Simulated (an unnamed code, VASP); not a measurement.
**GeSe in two plane-wave programs**

Aim: how closely do two programs agree when they are given the same cell, functional and k mesh? Of the first pair: The structure shown is the start of the unnamed-code relaxation below; VASP solves that cell, so the two are compared at the walk's first step.

Main program and level: unnamed code; plane waves, with VASP 6.6.1 beside it; PBE with D3(BJ).

### 1. Set-up

It takes space group Pnma (No. 62, orthorhombic). Conventional cell: a = 11.033 Å, b = 3.947 Å, c = 4.253 Å, α = 90.00°, β = 90.00°, γ = 90.00°. Ge has 3 Se at 2.58 to 2.61 Å nearest. Nearest to Se lie 3 Ge at 2.58 to 2.61 Å. Farther neighbours and most contacts between anions are not listed.

### 2. The unnamed code: relaxation, PBE with D3(BJ)

The unnamed code runs on its PAW soft_1 files.

The two programs are compared at the cell with which this relaxation starts, whose forces are those of its first step.

Contents of input.yaml:

```yaml
crystal:
  lattice:
    - [11.0329435322, 0.0, 0.0]
    - [0.0, 3.947094171, 0.0]
    - [0.0, 0.0, 4.2530244423]
  atoms:
    - { symbol: Ge, position: [0.1255208297, 0.75, 0.8939031274] }
    - { symbol: Ge, position: [0.6255208297, 0.75, 0.6060968726] }
    - { symbol: Ge, position: [0.3744791703, 0.25, 0.3939031274] }
    - { symbol: Ge, position: [0.8744791703, 0.25, 0.1060968726] }
    - { symbol: Se, position: [0.8557269813, 0.75, 0.5037602724] }
    - { symbol: Se, position: [0.3557269813, 0.75, -0.0037602724] }
    - { symbol: Se, position: [0.6442730187, 0.25, 1.0037602724] }
    - { symbol: Se, position: [0.1442730187, 0.25, 0.4962397276] }
kpoints:
  mp_grid: { grid: [4, 8, 8] }
hamiltonian:
  xc: pbe
  dispersion: d3bj
  pseudopotentials: { kind: paw, paw: { folder: soft_1 } }
scf:
  occupations: { method: gaussian, width: 0.02 }
output:
  forces: true
  stress: true
  eigenvalues: true
relax:
  adjacent_minimum: "off"
  f_tol: 0.001
  max_steps: 60
  cell: { stress_tol: 0.01, fix: [c, angles] }
```

The run is started by

```bash
$ dft run input.yaml --threads 8 --pin off --max-ram 16384MiB --backend cpu --events-out ev --progress --plain --runs-dir out
```

Numbers of over 12 decimals in the logs are rounded to 6 here.

What it wrote:

```text
Engine: dft, aarch64-unknown-linux-gnu
Pseudopotentials: kind: paw
Pseudopotential: Ge, paw, valence charge 14, recommended cutoff 420 eV (normal), soft_1/Ge.paw
Pseudopotential: Se, paw, valence charge 16, recommended cutoff 420 eV (normal), soft_1/Se.paw
Functional definition: PBE
  parameter kappa = 0.804
  parameter beta = 0.066725
  exchange = pbe_x(kappa = kappa, mu = beta*pi^2/3)
  correlation = pbe_c(beta = beta)
Crystal: 8 atoms, lattice volume = 185.211 Å³
Basis set: ecut = 420 eV, 3627 PW (Γ), exchange–correlation on 150×54×60 points (8 copies of the dense FFT grid, shifted against one another)
Bands: 72, of which v1, the nominal top of the filled ones, is band 60 counted from 1 (59 counted from 0)
Symmetry: 8 space group operations
Space group: Pnma (ITA 62), of the structure as read, at distance tolerance 5.7e-5 Å
k-points: 75 of 256
Non-local potential: Ge, projectors of the file, l = 0: 2, l = 1: 2, l = 2: 3, l = 3: 1
Non-local potential: Se, projectors of the file, l = 0: 2, l = 1: 2, l = 2: 3, l = 3: 1
PAW form: soft (Blöchl's): semilocal exchange-correlation on the pseudo side does not see the compensation charge
PAW one-centre angular grid: Ge, 590 points (default); XC on 64 Gauss nodes
PAW one-centre angular grid: Se, 590 points (default); XC on 64 Gauss nodes
Initial density: superposition of atomic densities (chi_scale 0.1, normalization cell, long waves kept (reshape's long-wave potential 0.02 eV rms))
Initial wavefunctions: pseudopotential atomic-orbital guess
Functional: x = pbe(κ = 0.804, μ = 0.219515), c = pbe(β = 0.066725)
SCF iter   1: F=—  HF=-39061.828448 eV  |F-HF|=—  |Δ(HF+E_count)|=         —  Δρ=3.56e-2  dr2=3.00e0  ethr=3.10e-3  ⟨swp⟩=6.2  Hψ=17605  notcnv=0
preconditioner: auto → Resta (q_TF=auto, 2.538 Å⁻¹)  ε∞=4.6  [insulator: Δε(μ)=0.188 eV  Ē_g=9.037 eV  σ=0.020 eV  W_gap=1.00  n_scr=56 (ndim 8)  ℏωp=17.3 eV  f_vac=0.000  D(μ)=0.00/eV (n_scr^D=0)  ε∞_Penn≈4.6]
SCF iter   2: F=—  HF=-39061.170938 eV  |F-HF|=—  |Δ(HF+E_count)|=   6.58e-1  Δρ=1.84e-2  dr2=8.28e-1  ethr=2.50e-3  ⟨swp⟩=2.0  Hψ=6684  notcnv=0  defer=441
SCF iter   3: F=—  HF=-39060.958653 eV  |F-HF|=—  |Δ(HF+E_count)|=   2.12e-1  Δρ=3.61e-3  dr2=3.16e-2  ethr=6.90e-4  ⟨swp⟩=3.5  Hψ=8519  notcnv=0  defer=441
SCF iter   4: F=—  HF=-39060.937818 eV  |F-HF|=—  |Δ(HF+E_count)|=   2.08e-2  Δρ=1.58e-3  dr2=4.56e-3  ethr=2.63e-5  ⟨swp⟩=3.0  Hψ=8995  notcnv=0  defer=441
SCF iter   5: F=—  HF=-39060.939828 eV  |F-HF|=—  |Δ(HF+E_count)|=   2.01e-3  Δρ=2.94e-4  dr2=2.10e-4  ethr=3.80e-6  ⟨swp⟩=3.0  Hψ=8418  notcnv=0  defer=441
SCF iter   6: F=—  HF=-39060.939919 eV  |F-HF|=—  |Δ(HF+E_count)|=   9.13e-5  Δρ=1.13e-4  dr2=2.22e-5  ethr=1.75e-7  ⟨swp⟩=2.0  Hψ=9459  notcnv=0  defer=441
SCF iter   7: F=—  HF=-39060.939954 eV  |F-HF|=—  |Δ(HF+E_count)|=   3.51e-5  Δρ=3.57e-5  dr2=2.46e-6  ethr=1.85e-8  ⟨swp⟩=2.0  Hψ=9900  notcnv=0  defer=441
SCF iter   8: F=—  HF=-39060.939956 eV  |F-HF|=—  |Δ(HF+E_count)|=   2.03e-6  Δρ=9.82e-6  dr2=1.51e-7  ethr=2.05e-9  ⟨swp⟩=2.0  Hψ=9459  notcnv=0  defer=441
SCF iter   9: F=-39060.939957 eV  HF=-39060.939957 eV  |F-HF|=5.73e-9  |Δ(HF+E_count)|=   2.48e-7  Δρ=1.65e-6  dr2=4.77e-9  ethr=8.33e-11  ⟨swp⟩=10.0  Hψ=21389  notcnv=0
[...]
SCF 10 converged in 7 iterations: F = -39060.945610 eV  dr2 = 1.24e-12
relax step  10: F+E_penalty+E_count = -39060.94560983 eV  Δ(F+E_penalty+E_count) = -2.073e-4 eV  max|allowed force component| = 7.266e-4 eV/Å  Δτ_max = 0.0000 Å  P = +0.441 GPa  Ω = 186.886 Å³  fix = [c, alpha, beta, gamma]  reactions: c +1.332 GPa  stress off target by 6.30e-3 GPa on what of the cell is left free  SCF on the basis re-selected at this cell (its energy is not comparable with the rows above)  (7 SCF iters)
basis re-selected at this cell: Δ(F+E_penalty+E_count) = -2.073e-4 eV, ΔP = -0.000 GPa vs the last step (what re-selecting the basis moved, of the pressure what is left beyond the Pulay correction that the steps carried, after the strain that the cell walked since its last selection, with what the two solves' SCF thresholds leave and, on support functions, any second-order correction that the steps lacked; it is no m [...]
dispersion: the relaxed geometry stands within reach of a switch of an atom's C6, across which e_disp changes (each atom's share, over what another start of this relaxation can change, by strains that relax.cell.fix and crystal.periodic leave, which move a neighbour at the mean distance by 0.05 Å at the most, and each atom moved with its periodic images by 0.025 Å at the most, and none along a coordinate that relax.constraints holds: site 0 (Ge), some 0.03 eV, crossed with nearer neighbours; site 1 (Ge), some 0.03 eV, crossed with nearer neighbours; site 2 (Ge), some 0.03 eV, crossed with nearer neighbours; [rest of the remark cut]
SCF converged after 7 iterations
Free energy (F): -39060.945610 eV
Harris-Foulkes:  -39060.945610 eV  (|F-HF|=0.00e0)
Internal energy: -39060.945610 eV  (E = F + TS)
E sigma→0 (E₀):  -39060.945610 eV
Fermi energy:    8.499797 eV
--- Per-component energies (eV) ---
  E_band       = -2131.046432
  E_kinetic    = 805.067121
  E_local      = -18881.126068  (includes V_loc(G=0)·N_el)
  E_nonlocal   = -567.037327
  E_hartree    = 9503.162542
  E_xc         = -628.015380
  E_vxc        = -621.752548  (∫ρ·V_xc dr)
  E_paw        = -16547.726269  (= ΣΔE_a)
  E_vpaw       = -1872.521360  (= ΣTr[D̂ρ^β])
  E_aug_tail   = -0.001460  (compensation charges beyond the density's cutoff)
  E_ewald      = -12742.406285
  E_disp       = -2.862484  (pairwise vdW)
  E_smearing   = -0.000000  (= −TS)
  E_closure    = 0.000000  (closes the sum)
  Σ components = -39060.945610   (vs F -39060.945610, Δ=0.00e0)
--- Forces (eV/Å), atoms counted from 1 ---
  atom   1  Ge     0.00072661     0.00000000     0.00012856
  atom   2  Ge     0.00072661    -0.00000000    -0.00012856
  atom   3  Ge    -0.00072661     0.00000000     0.00012856
  atom   4  Ge    -0.00072661    -0.00000000    -0.00012856
  atom   5  Se    -0.00011433     0.00000000     0.00024714
  atom   6  Se    -0.00011433    -0.00000000    -0.00024714
  atom   7  Se     0.00011433     0.00000000     0.00024714
  atom   8  Se     0.00011433    -0.00000000    -0.00024714
  max |Σ_I F_I| component: 1.22e-19 eV/Å
--- Stress (GPa, compression-positive) ---
       -0.001722       0.000000       0.000000
        0.000000      -0.006299      -0.000000
        0.000000      -0.000000       1.331558
  P = ⅓ Tr σ = 0.4412 GPa (4.412 kbar)
--- Band table (eV; the first three rows and the last of 75) ---
  k-point 0: bands = [... 56 lower, 6.5567, 6.9023, 7.4638, 7.8008, 8.8088, 10.8584, 10.9293, 10.9764, ... 8 higher]
  k-point 1: bands = [... 56 lower, 6.6206, 7.1980, 7.2789, 7.7837, 8.7901, 10.5399, 10.9143, 11.0212, ... 8 higher]
  k-point 2: bands = [... 56 lower, 6.8794, 7.1571, 7.6052, 7.8090, 9.0132, 9.6679, 10.1615, 10.4840, ... 8 higher]
  k-point 74: bands = [... 56 lower, 6.5881, 6.5881, 6.5881, 6.5881, 10.7872, 10.7872, 10.7872, 10.7872, ... 8 higher]
--- Relaxed structure (9 steps of the walk, 7 accepted, 1 SCFs on fresh bases) ---
  F+E_penalty+E_count = -39060.94560983 eV   max|allowed force component| = 7.266e-4 eV/Å   (the final SCF, on the basis selected at the relaxed cell)
  cell:  # Å, volume = 186.8864 Å³
    - [11.057660, 0.0, 0.0]
    - [0.0, 3.973896, 0.0]
    - [0.0, 0.0, 4.2530244423]
  atoms:
    - { symbol: Ge, position: [0.126404, 0.750000, 0.896573] }
    - { symbol: Ge, position: [0.626404, 0.750000, 0.603427] }
    - { symbol: Ge, position: [0.373596, 0.25, 0.396573] }
    - { symbol: Ge, position: [0.873596, 0.25, 0.103427] }
    - { symbol: Se, position: [0.856181, 0.750000, 0.504336] }
    - { symbol: Se, position: [0.356181, 0.750000, -0.00433638] }
    - { symbol: Se, position: [0.643819, 0.25, 1.004336] }
    - { symbol: Se, position: [0.143819, 0.25, 0.495664] }
```

The job ended after 2.9 min (8 threads of Arm Neoverse N1, shared host; peak memory 1.3 GiB).

### 3. VASP: single point, PBE with D3(BJ), start cell, pair 1

The same cell, functional, mesh and smearing now go to VASP, with its own data sets.

Lines of VASP's logs that name or quote its potential files are left out.

Contents of INCAR:

```
SYSTEM = GeSe
PREC = Accurate
ENCUT = 410
EDIFF = 1E-06
NELM = 120
ISMEAR = 0
SIGMA = 0.02
LREAL = .FALSE.
ALGO = Normal
GGA = PE
IVDW = 12
NBANDS = 49
LORBIT = 11
LWAVE = .FALSE.
LCHARG = .FALSE.
ISIF = 2
LASPH = .TRUE.
GGA_COMPAT = .FALSE.
EFERMI = MIDGAP
KPAR = 2
```

Contents of POSCAR:

```
GeSe
1.0
   11.0329440000      0.0000000000      0.0000000000
    0.0000000000      3.9470940000      0.0000000000
    0.0000000000      0.0000000000      4.2530240000
Ge Se
4 4
Direct
    0.1255208266      0.7500001267      0.8939032557
    0.6255208266      0.7500001267      0.6060969795
    0.3744791734      0.2500001267      0.3939032557
    0.8744791734      0.2500001267      0.1060969795
    0.8557269710      0.7500001267      0.5037604420
    0.3557269709      0.7500001267      0.9962397932
    0.6442730290      0.2500001267      0.0037604420
    0.1442730290      0.2500001267      0.4962397932
```

Contents of KPOINTS:

```
Automatic mesh
0
Gamma
4 8 8
0 0 0
```

The projector-augmented-wave data sets are Ge_d and Se (PBE family, release 64).

The run is started by

```bash
$ mpirun -np 2 vasp_std
```

What it wrote:

```text
[banner, memory and clock lines left out]
running    2 mpi-ranks, on    1 nodes
 distrk:  each k-point on    1 cores,    2 groups
 distr:  one band on    1 cores,    1 groups

 POSCAR found type information on POSCAR GeSe
 POSCAR found :  2 types and       8 ions
 LDA part: xc-table for (Slater+PW92), standard interpolation
 POSCAR, INCAR and KPOINTS ok, starting setup
 FFT: planning ... GRIDC
 FFT: planning ... GRID_SOFT
 FFT: planning ... GRID
 WAVECAR not read
 entering main loop
       N       E                     dE             d eps       ncg     rms          rms(c)
DAV:   1     0.831703526447E+03    0.83170E+03   -0.32065E+04  9198   0.307E+03
DAV:   2     0.126557082065E+03   -0.70515E+03   -0.67691E+03  7359   0.854E+02
DAV:   3    -0.225082299377E+02   -0.14907E+03   -0.14266E+03  8562   0.208E+02
DAV:   4    -0.338217562619E+02   -0.11314E+02   -0.11136E+02  8787   0.644E+01
DAV:   5    -0.341704945624E+02   -0.34874E+00   -0.34749E+00  8643   0.116E+01    0.664E+00
DAV:   6    -0.338203592083E+02    0.35014E+00   -0.69104E-01 10234   0.445E+00    0.413E+00
DAV:   7    -0.338142675255E+02    0.60917E-02   -0.29375E-01  9413   0.195E+00    0.113E+00
DAV:   8    -0.338114772760E+02    0.27902E-02   -0.32634E-02  9873   0.135E+00    0.213E-01
DAV:   9    -0.338118375405E+02   -0.36026E-03   -0.42110E-03  8959   0.498E-01    0.785E-02
DAV:  10    -0.338118837477E+02   -0.46207E-04   -0.34109E-04  8550   0.942E-02    0.330E-02
DAV:  11    -0.338119153914E+02   -0.31644E-04   -0.63981E-05  9570   0.539E-02    0.123E-02
DAV:  12    -0.338119101765E+02    0.52149E-05   -0.13262E-05  7830   0.190E-02    0.324E-03
DAV:  13    -0.338119104845E+02   -0.30802E-06   -0.25324E-06  6368   0.871E-03
   1 F= -.36678154E+02 E0= -.36678154E+02  d E =-.209484E-81
```

(Continued in part 2 of 2.)

[Lines on the potential files, build, host, timing and source positions are cut from VASP's logs without a mark.]

[Logs are printed without paths, hosts, clocks, repeated set-up lines and the standing remarks that a program may print on its own settings, such as how far it seeks lower states.]

[Hosts, paths, dates, database ids (printed as entryN), source tags and the programs' standing remarks are cut or masked in the printed files.]

[VASP runs that did not converge can be left out without a line of their own.]
